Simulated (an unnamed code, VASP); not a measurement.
## GaS (GaS monolayer (from R-3m)) in two plane-wave programs

One calculation is typed for both programs; each brings its own data sets. How far apart do they land? Of the first pair: The structure shown is the start of the unnamed-code relaxation below; VASP solves that cell, so the two are compared at the walk's first step.

Program: the unnamed code. Level of theory: plane waves, with VASP 6.6.1 beside it; PBEsol. Results are calculated unless marked as measured.

**1. The starting structure**

The cell holds 4 atoms: 2 Ga and 2 S. Cell: a = 3.604 Å, b = 3.604 Å, c = 32.935 Å, α = 90.0°, β = 90.0°, γ = 120.0°. Vacuum lies along c. The height across the vacuum is the one that the program set for its solve, not the one typed.

**2. The unnamed code: relaxation, PBEsol**

The unnamed code runs on its default PAW (the set named soft_2) files.

The two programs are compared at the cell with which this relaxation starts, whose forces are those of its first step.

The input, input.yaml:

```yaml
crystal:
  lattice:
    - [3.603649, 0.0, 0.0]
    - [-1.801824, 3.120851, 0.0]
    - [0.0, 0.0, 28.567396]
  atoms:
    - { symbol: Ga, position: [0.6666667, 0.3333333, 0.4573587] }
    - { symbol: Ga, position: [0.6666667, 0.3333333, 0.5426413] }
    - { symbol: S, position: [0.0, 0.0, 0.4200593] }
    - { symbol: S, position: [0.3333333, 0.6666667, 0.5799407] }
  periodic: [true, true, false]
basis:
  ecutwfc: 420
  xc_grid: 2
hamiltonian:
  xc: pbesol
kpoints:
  mp_grid: { grid: [11, 11, 1] }
scf:
  occupations: { method: fermi_dirac, width: 0.02 }
  max_iter: 100
relax:
  f_tol: 0.005
  max_steps: 60
  cell: {}
output:
  forces: true
checkpoint:
  write: "../cell.run"
  compress: false
  write_wavefunctions: false
  write_every: 100000
```

On the command line:

```
$ dft run input.yaml --threads 8 --pin off --max-ram 13189MiB --backend cpu --events-out ev --progress --plain --runs-dir out
```

Numbers of over 12 decimals in the logs are rounded to 6 here.

What it wrote:

```text
Warning: crystal.periodic: the lattice vector that does not repeat stood 0.000° off the slab's normal, 28.567 Å along it as the deck builds it. The run solves the slab on a vector along the normal, 32.935 Å long, with every atom where it was (on the deck's vector they left 24.00 Å outside them, and the widest stretch free of ions among them is 2.44 Å). A fractional position that the run reports is one of the run's ce [...]
crystal.periodic: the lattice vector that does not repeat stood 0.000° off the slab's normal, 28.567 Å along it as the deck builds it. The run solves the slab on a vector along the normal, 32.935 Å long, with every atom where it was (on the deck's vector they left 24.00 Å outside them, and the widest stretch free of ions among them is 2.44 Å). A fractional position that the run reports is one of the run's cell, which [...]
Engine: dft, aarch64-unknown-linux-gnu
Pseudopotentials: kind: paw
Pseudopotential: Ga, paw, valence charge 13, recommended cutoff 420 eV (normal), Ga.paw
Pseudopotential: S, paw, valence charge 6, recommended cutoff 420 eV (normal), S.paw
Functional definition: PBEsol
  exchange = pbesol_x
  correlation = pbesol_c
Crystal: 4 atoms, lattice volume = 370.400 Å³
Basis set: ecut = 420 eV, 7155 PW (Γ), exchange–correlation on 50×50×450 points (8 copies of the dense FFT grid, shifted against one another)
Bands: 23, of which v1, the nominal top of the filled ones, is band 19 counted from 1 (18 counted from 0)
Symmetry: 12 space group operations
Space group: P-3m1 (ITA 164), of the structure as read, at distance tolerance 7.2e-5 Å
k-points: 16 of 121
Non-local potential: Ga, projectors of the file, l = 0: 2, l = 1: 2, l = 2: 3, l = 3: 1
Non-local potential: S, projectors of the file, l = 0: 2, l = 1: 2, l = 2: 2
PAW form: soft (Blöchl's): semilocal exchange-correlation on the pseudo side does not see the compensation charge
PAW frozen core: Ga, regenerated for the run's functional, and the local potential with it (the file was generated under x = pbe(κ = 0.804, μ = 0.219515), c = pbe(β = 0.066725))
PAW frozen core: S, regenerated for the run's functional, and the local potential with it (the file was generated under x = pbe(κ = 0.804, μ = 0.219515), c = pbe(β = 0.066725))
PAW one-centre angular grid: Ga, 590 points (default); XC on 64 Gauss nodes
PAW one-centre angular grid: S, 110 points (default); XC on 64 Gauss nodes
Initial density: superposition of atomic densities (neutral atoms: chi_scale 0, normalization atom), corrected by the library's trained network
Initial wavefunctions: pseudopotential atomic-orbital guess
Functional: x = pbesol(κ = 0.804, μ = 0.123457), c = pbesol(β = 0.046)
[...]
iter 1 solved again at ethr=3.05e-6 eV; its pass at ethr=3.10e-3 eV (dr2=1.16e-3 eV) is discarded
SCF iter   1: F=—  HF=-9258.784499 eV  |F-HF|=—  |Δ(HF+E_count)|=         —  Δρ=5.20e-4  dr2=1.37e-3  ethr=3.05e-6  ⟨swp⟩=3.9  Hψ=3099  notcnv=0
preconditioner: auto → Resta (q_TF=auto, 1.870 Å⁻¹)  ε∞=1.7  [insulator: Δε(μ)=2.474 eV  Ē_g=14.035 eV  σ=0.020 eV  W_gap=1.00  n_scr=18 (ndim 8)  ℏωp=12.0 eV  f_vac=0.748  D(μ)=0.00/eV (n_scr^D=0)  ε∞_Penn≈1.7  vacuum switching on, ρ_ref=1.4e-2 e/Å³]
SCF iter   2: F=—  HF=-9258.784130 eV  |F-HF|=—  |Δ(HF+E_count)|=   3.69e-4  Δρ=2.39e-4  dr2=2.88e-4  ethr=3.05e-6  ⟨swp⟩=2.3  Hψ=609  notcnv=0
SCF iter   3: F=—  HF=-9258.784073 eV  |F-HF|=—  |Δ(HF+E_count)|=   5.65e-5  Δρ=1.17e-4  dr2=8.80e-5  ethr=7.59e-7  ⟨swp⟩=2.4  Hψ=541  notcnv=0
SCF iter   4: F=—  HF=-9258.784059 eV  |F-HF|=—  |Δ(HF+E_count)|=   1.43e-5  Δρ=3.26e-5  dr2=3.44e-6  ethr=2.32e-7  ⟨swp⟩=3.6  Hψ=743  notcnv=0
SCF iter   5: F=-9258.784059 eV  HF=-9258.784059 eV  |F-HF|=1.37e-7  |Δ(HF+E_count)|=   5.05e-8  Δρ=6.54e-6  dr2=3.21e-7  ethr=1.05e-9  ⟨swp⟩=5.1  Hψ=2279  notcnv=0
SCF 2 converged in 5 iterations: F = -9258.784059 eV  dr2 = 3.21e-7
relax step   2: F+E_penalty+E_count = -9258.78405900 eV  Δ(F+E_penalty+E_count) = -4.334e-3 eV  max|allowed force component| = 4.318e-2 eV/Å  Δτ_max = 0.0177 Å  P = -0.309 N/m  Ω = 366.055 Å³  energy of the carried Pulay correction = +1.741e-4 eV  fix = [c, alpha, beta]  reactions: c -0.000 N/m  (5 SCF iters, dr2 threshold 4.00e-7 eV, accepted)
[...]
relax step   3: F+E_penalty+E_count = -9258.78456138 eV  Δ(F+E_penalty+E_count) = -5.024e-4 eV  max|allowed force component| = 1.605e-2 eV/Å  Δτ_max = 0.0033 Å  P = +0.079 N/m  Ω = 364.414 Å³  energy of the carried Pulay correction = +2.403e-4 eV  fix = [c, alpha, beta]  reactions: c +0.000 N/m  (5 SCF iters, dr2 threshold 1.17e-7 eV, accepted)
[...]
relax step   4: F+E_penalty+E_count = -9258.78459014 eV  Δ(F+E_penalty+E_count) = -2.875e-5 eV  max|allowed force component| = 4.921e-4 eV/Å  Δτ_max = 0.0015 Å  P = -0.001 N/m  Ω = 364.676 Å³  energy of the carried Pulay correction = +2.297e-4 eV  fix = [c, alpha, beta]  reactions: c -0.000 N/m  (5 SCF iters, dr2 threshold 1.61e-8 eV, accepted)
[...]
relax step   5: F+E_penalty+E_count = -9258.78436981 eV  Δ(F+E_penalty+E_count) = +2.203e-4 eV  max|allowed force component| = 4.647e-4 eV/Å  Δτ_max = 0.0000 Å  P = -0.001 N/m  Ω = 364.676 Å³  fix = [c, alpha, beta]  reactions: c -0.000 N/m  stress off target by 1.11e-3 N/m on what of the cell is left free  SCF on the basis re-selected at this cell (its energy is not comparable with the rows above)  (6 SCF iters)
basis re-selected at this cell: Δ(F+E_penalty+E_count) = +2.203e-4 eV, ΔP = -0.000 N/m vs the last step (what re-selecting the basis moved, of the pressure what is left beyond the Pulay correction that the steps carried, after the strain that the cell walked since its last selection, with what the two solves' SCF thresholds leave and, on support functions, any second-order correction that the steps lacked; it is no measure of the basis error at this ecutwfc). The dense FFT grid was sized anew with the basis: this SCF ran on 24×24×225 points, the steps before it on 25×25×225, so part of this shift can come from that change (see relax.cell in the input reference). [rest of the remark cut]
SCF converged after 6 iterations
Free energy (F): -9258.784370 eV
Harris-Foulkes:  -9258.784370 eV  (|F-HF|=2.00e-11)
Internal energy: -9258.784370 eV  (E = F + TS)
E sigma→0 (E₀):  -9258.784370 eV
Fermi energy:    -4.950739 eV
--- Per-component energies (eV) ---
  E_band       = -610.108028
  E_kinetic    = 444.209910
  E_local      = -78349.716225  (includes V_loc(G=0)·N_el)
  E_nonlocal   = 910.090538
  E_hartree    = 38754.385188
  E_xc         = -328.596338
  E_vxc        = -289.998703  (∫ρ·V_xc dr)
  E_paw        = -5067.952033  (= ΣΔE_a)
  E_vpaw       = -833.463927  (= ΣTr[D̂ρ^β])
  E_aug_tail   = -0.000232  (compensation charges beyond the density's cutoff)
  E_ewald      = 34376.944968
  E_core_change = 1.849854  (= ΣΔE_core)
  E_smearing   = -0.000000  (= −TS)
  E_closure    = -0.000000  (closes the sum)
  Σ components = -9258.784370   (vs F -9258.784370, Δ=0.00e0)
--- Forces (eV/Å), atoms counted from 1 ---
  atom   1  Ga     0.00000000     0.00000000    -0.00046472
  atom   2  Ga    -0.00000000    -0.00000000     0.00046472
  atom   3  S     -0.00000000    -0.00000000     0.00026209
  atom   4  S      0.00000000     0.00000000    -0.00026209
  max |Σ_I F_I| component: 9.25e-18 eV/Å
--- 2D stress c σ (N/m, compression-positive) ---
       -0.001114      -0.000000       0.000000
       -0.000000      -0.001114      -0.000000
        0.000000      -0.000000      -0.000000
  P = ½ c Tr σ = -0.0011 N/m
--- Relaxed structure (4 steps of the walk, 4 accepted, 1 SCFs on fresh bases) ---
  F+E_penalty+E_count = -9258.78436981 eV   max|allowed force component| = 4.647e-4 eV/Å   (the final SCF, on the basis selected at the relaxed cell)
  cell:  # Å, volume = 364.6761 Å³
    - [3.575699, -2.8643615273182056e-7, 0]
    - [-1.787849, 3.096646, 0]
    - [0, 0, 32.934791]
  atoms:
    - { symbol: Ga, position: [0.666667, 0.333333, 0.396779] }
    - { symbol: Ga, position: [0.666667, 0.333333, 0.470614] }
    - { symbol: S, position: [3.0068539698810915e-17, 4.345188783951572e-18, 0.363877] }
    - { symbol: S, position: [0.333333, 0.666667, 0.503516] }
```

Elapsed: 12 s, on 8 threads of Arm Neoverse N1, shared host; peak memory 0.88 GiB.

**3. VASP: single point, PBEsol, start cell, pair 1**

The same cell, functional, mesh and smearing now go to VASP, with its own data sets.

Lines of VASP's logs that name or quote its potential files are left out.

The input, INCAR:

```
SYSTEM = GaS
PREC = Accurate
ENCUT = 400
EDIFF = 1E-06
NELM = 120
ISMEAR = -1
SIGMA = 0.02
LREAL = .FALSE.
ALGO = Normal
GGA = PS
NBANDS = 25
LORBIT = 11
LWAVE = .FALSE.
LCHARG = .FALSE.
ISIF = 2
LDIPOL = .TRUE.
IDIPOL = 3
DIPOL = 0.5 0.5 0.434
LVHAR = .TRUE.
LASPH = .TRUE.
GGA_COMPAT = .FALSE.
EFERMI = MIDGAP
NELMDL = -8
```

The input, POSCAR:

```
GaS
1.0
    3.6036490000      0.0000000000      0.0000000000
   -1.8018240000      3.1208510000      0.0000000000
    0.0000000000      0.0000000000     32.9347910000
Ga S
2 2
Direct
    0.6666665351      0.3333334401      0.3967095768
    0.6666665351      0.3333334401      0.4706830840
    0.0000000000      0.0000000000      0.3643563428
    0.3333333476      0.6666668803      0.5030363180
```

The input, KPOINTS:

```
Automatic mesh
0
Gamma
11 11 1
0 0 0
```

Potentials, in the order of the species: Ga_d and S (PBE family, release 64).

On the command line:

```
$ mpirun -np 1 vasp_std
```

What it wrote:

```text
[banner, memory and clock lines left out]
running    1 mpi-ranks, on    1 nodes
 distrk:  each k-point on    1 cores,    1 groups
 distr:  one band on    1 cores,    1 groups

 POSCAR found type information on POSCAR GaS
 POSCAR found :  2 types and       4 ions
|                                                                             |
|               ----> ADVICE to this user running VASP <----                  |
|                                                                             |
|     You enforced a specific xc type in the INCAR file but a different       |
|     [... a line on the potential file left out ...]
|     I HOPE YOU KNOW WHAT YOU ARE DOING!                                     |
|                                                                             |

 LDA part: xc-table for (Slater+PW92), standard interpolation
 POSCAR, INCAR and KPOINTS ok, starting setup
 FFT: planning ... GRIDC
 FFT: planning ... GRID_SOFT
 FFT: planning ... GRID
 WAVECAR not read
 entering main loop
       N       E                     dE             d eps       ncg     rms          rms(c)
DAV:   1     0.235653236317E+03    0.23565E+03   -0.14753E+04   928   0.108E+03
DAV:   2     0.120069399879E+02   -0.22365E+03   -0.22034E+03  1058   0.259E+02
DAV:   3    -0.172596928964E+02   -0.29267E+02   -0.29057E+02  1066   0.992E+01
DAV:   4    -0.185231017034E+02   -0.12634E+01   -0.12610E+01  1216   0.228E+01
DAV:   5    -0.185387984875E+02   -0.15697E-01   -0.15693E-01  1192   0.256E+00
DAV:   6    -0.185393026759E+02   -0.50419E-03   -0.50413E-03  1216   0.443E-01
DAV:   7    -0.185393163918E+02   -0.13716E-04   -0.13716E-04  1200   0.711E-02
DAV:   8    -0.185393167830E+02   -0.39114E-06   -0.39108E-06  1072   0.119E-02    0.878E+00
DAV:   9    -0.180991009592E+02    0.44022E+00   -0.91142E-01  1192   0.181E+01    0.576E+00
DAV:  10    -0.180451790283E+02    0.53922E-01   -0.54717E-01  1054   0.509E+00    0.766E-01
DAV:  11    -0.180392023777E+02    0.59767E-02   -0.91076E-02   957   0.370E+00    0.960E-01
DAV:  12    -0.180395159885E+02   -0.31361E-03   -0.72992E-03  1072   0.714E-01    0.169E-01
DAV:  13    -0.180392260512E+02    0.28994E-03   -0.10636E-03  1180   0.327E-01    0.204E-01
DAV:  14    -0.180391042467E+02    0.12180E-03   -0.78348E-04  1018   0.160E-01    0.261E-02
[...]
DAV:  19    -0.180393899416E+02   -0.49933E-04   -0.51199E-06   967   0.310E-02    0.248E-03
DAV:  20    -0.180394276340E+02   -0.37692E-04   -0.12420E-06   774   0.122E-02    0.140E-03
DAV:  21    -0.180394488443E+02   -0.21210E-04   -0.71380E-07   762   0.119E-02    0.118E-03
DAV:  22    -0.180394600462E+02   -0.11202E-04   -0.39923E-07   740   0.836E-03    0.567E-04
DAV:  23    -0.180394641525E+02   -0.41063E-05   -0.14396E-07   756   0.261E-03    0.557E-04
DAV:  24    -0.180394652592E+02   -0.11067E-05   -0.32830E-08   726   0.130E-03    0.262E-04
DAV:  25    -0.180394663265E+02   -0.10674E-05   -0.38946E-08   689   0.266E-03    0.370E-04
DAV:  26    -0.180394666457E+02   -0.31918E-06   -0.10614E-08   718   0.126E-03
   1 F= -.18039467E+02 E0= -.18039467E+02  d E =0.000000E+00
```

[end of part 1 of 2]

[Lines on the potential files, build, host, timing and source positions are cut from VASP's logs without a mark.]

[Logs are printed without paths, hosts, clocks, repeated set-up lines and the standing remarks that a program may print on its own settings, such as how far it seeks lower states.]

[Hosts, paths, dates, database ids (printed as entryN), source tags and the programs' standing remarks are cut or masked in the printed files.]

[VASP runs that did not converge can be left out without a line of their own.]
